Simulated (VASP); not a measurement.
# Band gap of SrZrO3: mesh and cell

Aim: test what besides the functional moves the gap of SrZrO3. The starting structure is a measured crystal structure from the Crystallography Open Database. Cell and atoms stay as given unless a step says otherwise.

Program: VASP 6.6.1. Level of theory: Kohn-Sham DFT with plane waves and PAW; LDA. Results are calculated unless marked as measured.

## 1. Starting point

Symmetry: Pm-3m, No. 221, cubic system. Conventional cell: a = 4.151 Å, b = 4.151 Å, c = 4.151 Å, α = 90.00°, β = 90.00°, γ = 90.00°. Nearest to Zr lie 6 O at 2.08 Å. Nearest to Sr lie 12 O at 2.94 Å. O has 2 Zr at 2.08 Å and 4 Sr at 2.94 Å nearest. Farther neighbours and most contacts between anions are not listed.

Structure file:

```xyz
5
Lattice="4.1514 0.0000 0.0000 0.0000 4.1514 0.0000 0.0000 0.0000 4.1514" Properties=species:S:1:pos:R:3 pbc="T T T"
Zr    0.0000    0.0000    0.0000
Sr    2.0757    2.0757    2.0757
O     0.0000    0.0000    2.0757
O     0.0000    2.0757    0.0000
O     2.0757    0.0000    0.0000
```

## 2. Reference bands

Contents of INCAR:

```
SYSTEM = SrZrO3
PREC = Accurate
ENCUT = 460
EDIFF = 1E-06
NELM = 100
ISMEAR = 0
SIGMA = 0.03
LREAL = .FALSE.
ALGO = Normal
GGA = CA
NBANDS = 35
LASPH = .TRUE.
LORBIT = 11
LWAVE = .FALSE.
LCHARG = .FALSE.
KPAR = 8
```

Contents of POSCAR:

```
SrZrO3
1.0
    4.1514000000      0.0000000000      0.0000000000
    0.0000000000      4.1514000000      0.0000000000
    0.0000000000      0.0000000000      4.1514000000
Zr Sr O
1 1 3
Direct
    0.0000000000      0.0000000000      0.0000000000
    0.5000000000      0.5000000000      0.5000000000
    0.0000000000      0.0000000000      0.5000000000
    0.0000000000      0.5000000000      0.0000000000
    0.5000000000      0.0000000000      0.0000000000
```

Contents of KPOINTS:

```
Automatic mesh
0
Gamma
6 6 6
0 0 0
```

Contents of KPOINTS_OPT:

```
Line mode
8
Line-mode
Reciprocal
  0.00000000   0.00000000   0.00000000 GAMMA
  0.00000000   0.50000000   0.00000000 X

  0.00000000   0.50000000   0.00000000 X
  0.50000000   0.50000000   0.00000000 M

  0.50000000   0.50000000   0.00000000 M
  0.00000000   0.00000000   0.00000000 GAMMA

  0.00000000   0.00000000   0.00000000 GAMMA
  0.50000000   0.50000000   0.50000000 R

  0.50000000   0.50000000   0.50000000 R
  0.00000000   0.50000000   0.00000000 X

  0.50000000   0.50000000   0.00000000 M
  0.50000000   0.50000000   0.50000000 R
```

Potentials, in the order of the species: Zr_sv, Sr_sv and O (LDA family, release 64).

Launch:

```sh
mpirun -np 8 vasp_std
```

Log:

```text
[banner, memory and clock lines left out]
running    8 mpi-ranks, on    1 nodes
 distrk:  each k-point on    1 cores,    8 groups
 distr:  one band on    1 cores,    1 groups

 POSCAR found type information on POSCAR ZrSrO
 POSCAR found :  3 types and       5 ions
|                                                                             |
|           W    W    AA    RRRRR   N    N  II  N    N   GGGG   !!!           |
|           W    W   A  A   R    R  NN   N  II  NN   N  G    G  !!!           |
|           W    W  A    A  R    R  N N  N  II  N N  N  G       !!!           |
|           W WW W  AAAAAA  RRRRR   N  N N  II  N  N N  G  GGG   !            |
|           WW  WW  A    A  R   R   N   NN  II  N   NN  G    G                |
|           W    W  A    A  R    R  N    N  II  N    N   GGGG   !!!           |
|                                                                             |
|     For optimal performance we recommend to set                             |
|       NCORE = 2 up to number-of-cores-per-socket                            |
|     NCORE specifies how many cores store one orbital (NPAR=cpu/NCORE).      |
|     This setting can greatly improve the performance of VASP for DFT.       |
|     The default, NCORE=1 might be grossly inefficient on modern             |
|     multi-core architectures or massively parallel machines. Do your        |
|     Unfortunately you need to use the default for GW and RPA                |
|     calculations (for HF NCORE is supported but not extensively tested      |
|     yet).                                                                   |
|                                                                             |

 LDA part: xc-table for (Slater(with rela. corr.)+CA(PZ))
 , standard interpolation
 POSCAR, INCAR and KPOINTS ok, starting setup
 FFT: planning ... GRIDC
 FFT: planning ... GRID_SOFT
 FFT: planning ... GRID
 WAVECAR not read
 entering main loop
       N       E                     dE             d eps       ncg     rms          rms(c)
DAV:   1     0.246406991792E+03    0.24641E+03   -0.20302E+04  1400   0.103E+03
DAV:   2    -0.361115156352E+02   -0.28252E+03   -0.27176E+03  1668   0.289E+02
DAV:   3    -0.520281762049E+02   -0.15917E+02   -0.15780E+02  2130   0.610E+01
DAV:   4    -0.524289171747E+02   -0.40074E+00   -0.39986E+00  1901   0.778E+00
DAV:   5    -0.524334809164E+02   -0.45637E-02   -0.45629E-02  1770   0.836E-01    0.314E+01
DAV:   6    -0.455088685147E+02    0.69246E+01   -0.21361E+01  1585   0.282E+01    0.157E+01
DAV:   7    -0.452585342912E+02    0.25033E+00   -0.17228E+00  1689   0.697E+00    0.111E+01
DAV:   8    -0.451738567049E+02    0.84678E-01   -0.38422E-01  1675   0.420E+00    0.265E+00
DAV:   9    -0.451619845064E+02    0.11872E-01   -0.48494E-02  1703   0.122E+00    0.409E-01
DAV:  10    -0.451615927966E+02    0.39171E-03   -0.49111E-03  1730   0.502E-01    0.333E-01
DAV:  11    -0.451615494446E+02    0.43352E-04   -0.66902E-04  1562   0.191E-01    0.860E-02
DAV:  12    -0.451615328476E+02    0.16597E-04   -0.41508E-05  1631   0.549E-02    0.225E-02
DAV:  13    -0.451615317978E+02    0.10497E-05   -0.62074E-06  1632   0.172E-02    0.573E-03
DAV:  14    -0.451615318206E+02   -0.22791E-07   -0.67517E-07   921   0.605E-03
   1 F= -.45161532E+02 E0= -.45161532E+02  d E =-.982758E-31
 Start KPOINTS_OPT (optional k-point list driver)
k-point batch [1-20\48]
       N       E                     dE             ncg
DAV:   1    -0.190629786855E+04   -0.17923E+05     1400
DAV:   2    -0.745756311302E+04   -0.55513E+04     1719
DAV:   3    -0.777787676581E+04   -0.32031E+03     2040
DAV:   4    -0.778796003011E+04   -0.10083E+02     1936
DAV:   5    -0.778805448523E+04   -0.94455E-01     1716
DAV:   6    -0.778805682794E+04   -0.23427E-02     1936
DAV:   7    -0.778805685944E+04   -0.31501E-04     1614
DAV:   8    -0.778805686024E+04   -0.79173E-06     1232
[...]
k-point batch [41-48\48]
       N       E                     dE             ncg
DAV:   1     0.139930218757E+05   -0.11279E+05      560
DAV:   2     0.117399496620E+05   -0.22531E+04      659
DAV:   3     0.116068272653E+05   -0.13312E+03      892
DAV:   4     0.116034100020E+05   -0.34173E+01      728
DAV:   5     0.116033769417E+05   -0.33060E-01      722
DAV:   6     0.116033763499E+05   -0.59180E-03      733
DAV:   7     0.116033763415E+05   -0.83826E-05      722
DAV:   8     0.116033763415E+05   -0.36187E-07      458
```

The job ended after 8 s (8 MPI ranks of Intel Xeon 6975P-C (Granite Rapids), shared host; peak memory 1.6 GiB; 51 s of CPU time).

The logs omit lines about the potential files and the build; timing stands in the text.

Parts of OUTCAR (step 2):

```text
ion  position               nearest neighbor table
   1  0.000  0.000  0.000-   3 2.08   4 2.08   5 2.08   3 2.08   4 2.08   5 2.08   2 3.60   2 3.60
                             2 3.60   2 3.60   2 3.60   2 3.60   2 3.60   2 3.60
   2  0.500  0.500  0.500-   3 2.94   4 2.94   5 2.94   4 2.94   5 2.94   3 2.94   5 2.94   5 2.94
                             3 2.94   4 2.94   4 2.94   3 2.94   1 3.60   1 3.60   1 3.60   1 3.60
   3  0.000  0.000  0.500-   1 2.08   1 2.08   2 2.94   2 2.94   2 2.94   2 2.94
   4  0.000  0.500  0.000-   1 2.08   1 2.08   2 2.94   2 2.94   2 2.94   2 2.94
   5  0.500  0.000  0.000-   1 2.08   1 2.08   2 2.94   2 2.94   2 2.94   2 2.94

  LATTYP: Found a simple cubic cell.
 ALAT       =     4.1514000000

 Subroutine GETGRP returns: Found 48 space group operations
 (whereof 48 operations were pure point group operations)

The static configuration has the point symmetry O_h .

 Found     20 irreducible k-points:

   k-points           NKPTS =     20   k-points in BZ     NKDIM =     20   number of bands    NBANDS=     35

   dimension x,y,z NGX =    30 NGY =   30 NGZ =   30
   dimension x,y,z NGXF=    60 NGYF=   60 NGZF=   60

   ENCUT  =  460.0 eV  33.81 Ry    5.81 a.u.   7.26  7.26  7.26*2*pi/ulx,y,z

   NELECT =      40.0000    total number of electrons

 k-points in reciprocal lattice and weights: Automatic mesh
   0.00000000  0.00000000  0.00000000       0.005
   0.16666667  0.00000000  0.00000000       0.028
   0.33333333  0.00000000  0.00000000       0.028
   0.50000000  0.00000000  0.00000000       0.014
   0.16666667  0.16666667  0.00000000       0.056
   0.33333333  0.16666667  0.00000000       0.111
   0.50000000  0.16666667  0.00000000       0.056
   0.33333333  0.33333333  0.00000000       0.056
   0.50000000  0.33333333  0.00000000       0.056
[...]
0.50000000  0.50000000  0.33333333       0.028
   0.50000000  0.50000000  0.50000000       0.005

 average (electrostatic) potential at core
       1 -77.8914       2 -35.6072       3 -70.6734       4 -70.6734       5 -70.6734

 E-fermi :   3.6775

 k-point     1 :       0.0000    0.0000    0.0000
  band No.  band energies     occupation
    ...
     16       2.4290      2.00000
     17       2.4290      2.00000
     18       3.1433      2.00000
     19       3.1433      2.00000
     20       3.1433      2.00000
     21       6.6530      0.00000
     22       6.6530      0.00000
     23       6.6530      0.00000
     24       7.7916      0.00000
     25       8.2530      0.00000
    ...

 k-point     2 :       0.1667    0.0000    0.0000
  band No.  band energies     occupation
    ...
     16       2.1682      2.00000
     17       2.2412      2.00000
     18       2.3516      2.00000
     19       3.0808      2.00000
     20       3.0808      2.00000
     21       6.7497      0.00000
     22       7.2721      0.00000
     23       7.2721      0.00000
     24       8.3482      0.00000
     25       8.6357      0.00000
    ...

 k-point     3 :       0.3333    0.0000    0.0000
  band No.  band energies     occupation
    ...
     16       1.7367      2.00000
     17       1.7367      2.00000
     18       1.9135      2.00000
     19       3.0183      2.00000
     20       3.0183      2.00000
     21       6.9708      0.00000
     22       8.5152      0.00000
     23       8.5152      0.00000
     24       9.2234      0.00000
     25       9.4400      0.00000
    ...

  Total       -2.9304761     -2.9304761     -2.9304761     -0.0000000     -0.0000000      0.0000000
  in kB      -65.6243524    -65.6243524    -65.6243524     -0.0000000     -0.0000000      0.0000000
  external PRESSURE =     -65.6243524 kB  Pullay stress =       0.0000000 kB

  energy-cutoff  :      460.00
  volume of cell :       71.55
      direct lattice vectors                 reciprocal lattice vectors
     4.151400000  0.000000000  0.000000000     0.240882594  0.000000000  0.000000000
     0.000000000  4.151400000  0.000000000     0.000000000  0.240882594  0.000000000
     0.000000000  0.000000000  4.151400000     0.000000000  0.000000000  0.240882594

 POSITION                                       TOTAL-FORCE (eV/Angst)
 -----------------------------------------------------------------------------------
      0.00000      0.00000      0.00000         0.000000      0.000000      0.000000
      2.07570      2.07570      2.07570         0.000000      0.000000      0.000000
      0.00000      0.00000      2.07570         0.000000      0.000000      0.000000
      0.00000      2.07570      0.00000         0.000000      0.000000      0.000000
      2.07570      0.00000      0.00000         0.000000      0.000000      0.000000
 -----------------------------------------------------------------------------------
    total drift:                                0.000000     -0.000000      0.000000

  FREE ENERGIE OF THE ION-ELECTRON SYSTEM (eV)
  ---------------------------------------------------
  free  energy   TOTEN  =       -45.1615318206 eV

  energy  without entropy=      -45.1615318206  energy(sigma->0) =      -45.16153182

 total charge
# of ion       s       p       d       tot
------------------------------------------
    1        2.212   6.100   1.478   9.790
    2        1.992   5.753   0.158   7.903
    3        1.558   3.468   0.000   5.026
    4        1.558   3.468   0.000   5.026
    5        1.558   3.468   0.000   5.026
--------------------------------------------------
tot          8.878  22.258   1.636  32.771

[... 3 further parts left out ...]
```

At this level the cell is under a tension of 6.6 GPa, so at these settings it is away from equilibrium.

The reference gap is 3.213 eV.

## 3. Bands with cell and atoms relaxed by LDA

Against step 2 the input has another starting structure. The cell comes from a relaxation at this level, not shown (69.00 Å³).

INCAR is that of step 2.

Changes to POSCAR since step 2:

```diff
@@ -2,5 +2,5 @@
 1.0
-    4.1514000000      0.0000000000      0.0000000000
-    0.0000000000      4.1514000000      0.0000000000
-    0.0000000000      0.0000000000      4.1514000000
+    4.1014972542      0.0000000000      0.0000000000
+    0.0000000000      4.1014972542      0.0000000000
+    0.0000000000      0.0000000000      4.1014972542
 Zr Sr O
```

KPOINTS is that of step 2.

KPOINTS_OPT is that of step 2.

Launch:

```sh
mpirun -np 8 vasp_std
```

Log:

```text
[banner, memory and clock lines left out]
running    8 mpi-ranks, on    1 nodes
[...]
[... a notice as in an earlier step ...]

 LDA part: xc-table for (Slater(with rela. corr.)+CA(PZ))
 , standard interpolation
 POSCAR, INCAR and KPOINTS ok, starting setup
[...]
entering main loop
       N       E                     dE             d eps       ncg     rms          rms(c)
DAV:   1     0.250423416026E+03    0.25042E+03   -0.20066E+04  1400   0.103E+03
DAV:   2    -0.358917571585E+02   -0.28632E+03   -0.27504E+03  1697   0.292E+02
DAV:   3    -0.518513163094E+02   -0.15960E+02   -0.15814E+02  2015   0.608E+01
DAV:   4    -0.523843278871E+02   -0.53301E+00   -0.53176E+00  1926   0.863E+00
[...]
DAV:  11    -0.452079759260E+02    0.25218E-04   -0.48873E-04  1551   0.166E-01    0.732E-02
DAV:  12    -0.452079615792E+02    0.14347E-04   -0.33955E-05  1635   0.500E-02    0.200E-02
DAV:  13    -0.452079607670E+02    0.81221E-06   -0.53957E-06  1638   0.156E-02
   1 F= -.45207961E+02 E0= -.45207961E+02  d E =-.152553E-47
 Start KPOINTS_OPT (optional k-point list driver)
k-point batch [1-20\48]
       N       E                     dE             ncg
DAV:   1    -0.161502016156E+04   -0.17717E+05     1400
DAV:   2    -0.720568169049E+04   -0.55907E+04     1673
DAV:   3    -0.753542105684E+04   -0.32974E+03     2094
DAV:   4    -0.754392931713E+04   -0.85083E+01     1914
DAV:   5    -0.754403248835E+04   -0.10317E+00     1712
DAV:   6    -0.754403626811E+04   -0.37798E-02     1938
DAV:   7    -0.754403632168E+04   -0.53572E-04     1734
DAV:   8    -0.754403632218E+04   -0.49711E-06     1285
[...]
k-point batch [41-48\48]
       N       E                     dE             ncg
DAV:   1     0.139166132920E+05   -0.11181E+05      560
DAV:   2     0.115942696032E+05   -0.23223E+04      665
DAV:   3     0.114553539907E+05   -0.13892E+03      879
DAV:   4     0.114522144019E+05   -0.31396E+01      744
DAV:   5     0.114521824689E+05   -0.31933E-01      703
DAV:   6     0.114521817917E+05   -0.67720E-03      733
DAV:   7     0.114521817793E+05   -0.12410E-04      700
DAV:   8     0.114521817792E+05   -0.14518E-06      493
```

Wall time 7.6 s (8 MPI ranks); peak memory 1.5 GiB.

From OUTCAR (step 3):

```text
  Total       -0.2929808     -0.2929808     -0.2929808     -0.0000000     -0.0000000      0.0000000
  in kB       -6.8033440     -6.8033440     -6.8033440     -0.0000000     -0.0000000      0.0000000
  external PRESSURE =      -6.8033440 kB  Pullay stress =       0.0000000 kB

 POSITION                                       TOTAL-FORCE (eV/Angst)
 -----------------------------------------------------------------------------------
      0.00000      0.00000      0.00000         0.000000      0.000000      0.000000
      2.05075      2.05075      2.05075         0.000000      0.000000      0.000000
      0.00000      0.00000      2.05075         0.000000      0.000000      0.000000
      0.00000      2.05075      0.00000         0.000000      0.000000      0.000000
      2.05075      0.00000      0.00000         0.000000      0.000000      0.000000
 -----------------------------------------------------------------------------------
    total drift:                                0.000000     -0.000000      0.000000

  FREE ENERGIE OF THE ION-ELECTRON SYSTEM (eV)
  ---------------------------------------------------
  free  energy   TOTEN  =       -45.2079607670 eV

  energy  without entropy=      -45.2079607670  energy(sigma->0) =      -45.20796077

[... 1 part as in an earlier step ...]

[... 2 further parts left out ...]
[key lines of the parts left out:]
E-fermi :   4.0126
```

With cell and atoms relaxed by LDA the gap is 3.286 eV, +0.073 eV from the reference.

## 4. Bands with an 8×8×8 mesh

Against step 2 the input has an 8×8×8 mesh.

INCAR is that of step 3.

Changes to POSCAR since step 3:

```diff
@@ -2,5 +2,5 @@
 1.0
-    4.1014972542      0.0000000000      0.0000000000
-    0.0000000000      4.1014972542      0.0000000000
-    0.0000000000      0.0000000000      4.1014972542
+    4.1514000000      0.0000000000      0.0000000000
+    0.0000000000      4.1514000000      0.0000000000
+    0.0000000000      0.0000000000      4.1514000000
 Zr Sr O
```

Contents of KPOINTS:

```
Automatic mesh
0
Gamma
8 8 8
0 0 0
```

KPOINTS_OPT is that of step 3.

Launch:

```sh
mpirun -np 8 vasp_std
```

Log:

```text
[... set-up lines as in an earlier step ...]
 entering main loop
       N       E                     dE             d eps       ncg     rms          rms(c)
DAV:   1     0.253705653073E+03    0.25371E+03   -0.20045E+04  2450   0.103E+03
DAV:   2    -0.355632880662E+02   -0.28927E+03   -0.27765E+03  2940   0.290E+02
DAV:   3    -0.518844419952E+02   -0.16321E+02   -0.16181E+02  3585   0.615E+01
DAV:   4    -0.524275494570E+02   -0.54311E+00   -0.54192E+00  3379   0.868E+00
[...]
DAV:  11    -0.451618023701E+02    0.42177E-04   -0.71702E-04  2810   0.195E-01    0.900E-02
DAV:  12    -0.451617848037E+02    0.17566E-04   -0.46035E-05  2908   0.570E-02    0.239E-02
DAV:  13    -0.451617838115E+02    0.99229E-06   -0.62227E-06  2868   0.173E-02
   1 F= -.45161784E+02 E0= -.45161784E+02  d E =-.107823E-17
 Start KPOINTS_OPT (optional k-point list driver)
k-point batch [1-35\48]
       N       E                     dE             ncg
DAV:   1    -0.333440888408E+04   -0.30396E+05     2450
DAV:   2    -0.130477465445E+05   -0.97133E+04     2955
DAV:   3    -0.136074801777E+05   -0.55973E+03     3671
DAV:   4    -0.136215311199E+05   -0.14051E+02     3336
DAV:   5    -0.136217125421E+05   -0.18142E+00     3092
DAV:   6    -0.136217179045E+05   -0.53624E-02     3311
DAV:   7    -0.136217179621E+05   -0.57610E-04     2921
DAV:   8    -0.136217179633E+05   -0.11987E-05     2170
DAV:   9    -0.136217179634E+05   -0.72037E-07     1767
k-point batch [36-48\48]
       N       E                     dE             ncg
DAV:   1     0.185604876275E+05   -0.16736E+05      910
DAV:   2     0.149194773521E+05   -0.36410E+04     1096
DAV:   3     0.147045310845E+05   -0.21495E+03     1413
DAV:   4     0.146993419704E+05   -0.51891E+01     1185
DAV:   5     0.146992852614E+05   -0.56709E-01     1142
DAV:   6     0.146992843069E+05   -0.95447E-03     1214
DAV:   7     0.146992842868E+05   -0.20093E-04     1161
DAV:   8     0.146992842867E+05   -0.13541E-06      763
```

The job ended after 9.6 s (8 MPI ranks; peak memory 1.9 GiB).

Parts of OUTCAR (step 4):

```text
  Total       -2.9320296     -2.9320296     -2.9320296      0.0000000      0.0000000      0.0000000
  in kB      -65.6591401    -65.6591401    -65.6591401      0.0000000      0.0000000      0.0000000
  external PRESSURE =     -65.6591401 kB  Pullay stress =       0.0000000 kB

  FREE ENERGIE OF THE ION-ELECTRON SYSTEM (eV)
  ---------------------------------------------------
  free  energy   TOTEN  =       -45.1617838115 eV

  energy  without entropy=      -45.1617838115  energy(sigma->0) =      -45.16178381

[... 2 parts as in an earlier step ...]

[... 2 further parts left out ...]
[key lines of the parts left out:]
E-fermi :   3.6097
```

With an 8×8×8 mesh the gap is 3.213 eV, +0.000 eV from the reference.

## 5. Comparison

```tsv
run	gap (eV)	change (eV)	core minutes
reference	3.213	-	1.07
cell and atoms relaxed by LDA	3.286	0.073	1.01
an 8×8×8 mesh	3.213	0.0	1.28
```

Core minutes are wall time times ranks of the run shown, on a shared host.

## 6. Results

| Property | Result |
| --- | --- |
| reference gap | 3.213 eV |
| gap with cell and atoms relaxed by LDA | 3.286 eV |
| gap with an 8×8×8 mesh | 3.213 eV |

In words: Among the runs that read a gap along the path, the one with cell and atoms relaxed by LDA moves it most, by +0.073 eV. On finer settings it changes by +0.000 eV with an 8×8×8 mesh. The functional's own error isn't tested here. Further runs on this material are not shown.

[Lines on the potential files, build, host, timing and source positions are cut from VASP's logs without a mark.]

[Logs are printed without paths, hosts, clocks, repeated set-up lines and the standing remarks that a program may print on its own settings, such as how far it seeks lower states.]

[Hosts, paths, dates, database ids (printed as entryN), source tags and the programs' standing remarks are cut or masked in the printed files.]
